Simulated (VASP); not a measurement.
## PPb2Cl: energy above the fitted minimum against volume, fitted and tested on a withheld row

System: PPb2Cl, 2 Pb, 1 Cl and 1 P in the cell, space group R-3m. It takes the structure of COD entry 1541841, Ba2PCl (space group 166 there), with some of its atoms replaced by other elements, volume scaled by an estimate. From the study “PPb2Cl: structure and properties in VASP”.

Method: Birch-Murnaghan fit, PBEsol with D3; plane waves and PAW; invented cell (VASP 6.6.1). Spin-orbit coupling is left out, and with elements this heavy it would split and shift bands near the Fermi level. All values are for a static lattice at zero temperature.

The table, with one value held back:

| volume (Å³/atom) | energy above the fitted minimum (eV/atom) |
| --- | --- |
| 25.011 | 0.01761 |
| 25.543 | ? |
| 26.076 | 0.00195 |
| 26.608 | 0.00001 |
| 27.14 | 0.00145 |
| 27.672 | 0.00593 |
| 28.204 | 0.01314 |

Q: Fit the rows given and predict the energy above the fitted minimum at volume = 25.543 Å³/atom.

**Law.** Energy against volume follows the Birch–Murnaghan form, which is a polynomial in the Eulerian strain: third order, a cubic in t = (V/26.608)^(−2/3) − 1. In symbols, E = c0 + c1 t + c2 t² + c3 t³, with energy above the fitted minimum in eV/atom.

**Fit.** Least squares on 6 rows gives c0 = 8.2860e-6, c1 = 0.0142138, c2 = 9.49828 and c3 = 1.95389.

| volume (Å³/atom) | t | computed | fit | computed − fit |
| --- | --- | --- | --- | --- |
| 25.011 | 0.042127 | 0.01761 | 0.017610 | 0.000000 |
| 26.076 | 0.013555 | 0.00195 | 0.001951 | -0.000001 |
| 26.608 | 0 | 0.00001 | 0.000008 | 0.000002 |
| 27.14 | -0.013111 | 0.00145 | 0.001450 | 0.000000 |
| 27.672 | -0.025801 | 0.00593 | 0.005931 | -0.000001 |
| 28.204 | -0.03809 | 0.01314 | 0.013140 | 0.000000 |

The slope vanishes at t = -7.48e-4, so the minimum lies at V = 26.608 × (1 + t)^(−3/2) = 26.64 Å³/atom. There B = V d²E/dV² = (4/9)(1 + t)² (d²E/dt²) / V = 50.7 GPa.

**Prediction.** At volume = 25.543 Å³/atom, t = 0.027607, so the law predicts 0.007681 eV/atom. The computed value is 0.00767 eV/atom, 0.000011 below the prediction. The row lies between fitted rows, so this is an interpolation.

Measured cost of this study's runs, whether or not they are used above (VASP, PBEsol with dispersion, PPb2Cl, 4 atoms, cutoff 400 eV), all on 2 MPI ranks of AMD EPYC 9R45 (Zen 5), shared host:

| run | k-mesh | runs | wall time |
| --- | --- | --- | --- |
| cell relaxation | 4×4×4 | 1 | 1.7 min |
| cell relaxation | 6×6×6 | 1 | 2.4 min |
| SCF | 6×6×6 | 8 | 44 to 55 s each |
| SCF and bands | 6×6×6 | 1 | 4.3 min |
| SCF and DOS | 9×9×9 | 1 | 2.9 min |

[Hosts, paths, dates, database ids (printed as entryN), source tags and the programs' standing remarks are cut or masked in the printed files.]

[A measured line is paired with the nearest computed mode of its activity, which favours agreement.]

[In band tables of VASP the shares of atoms and orbitals are scaled to a sum of 1 inside the atoms' spheres.]
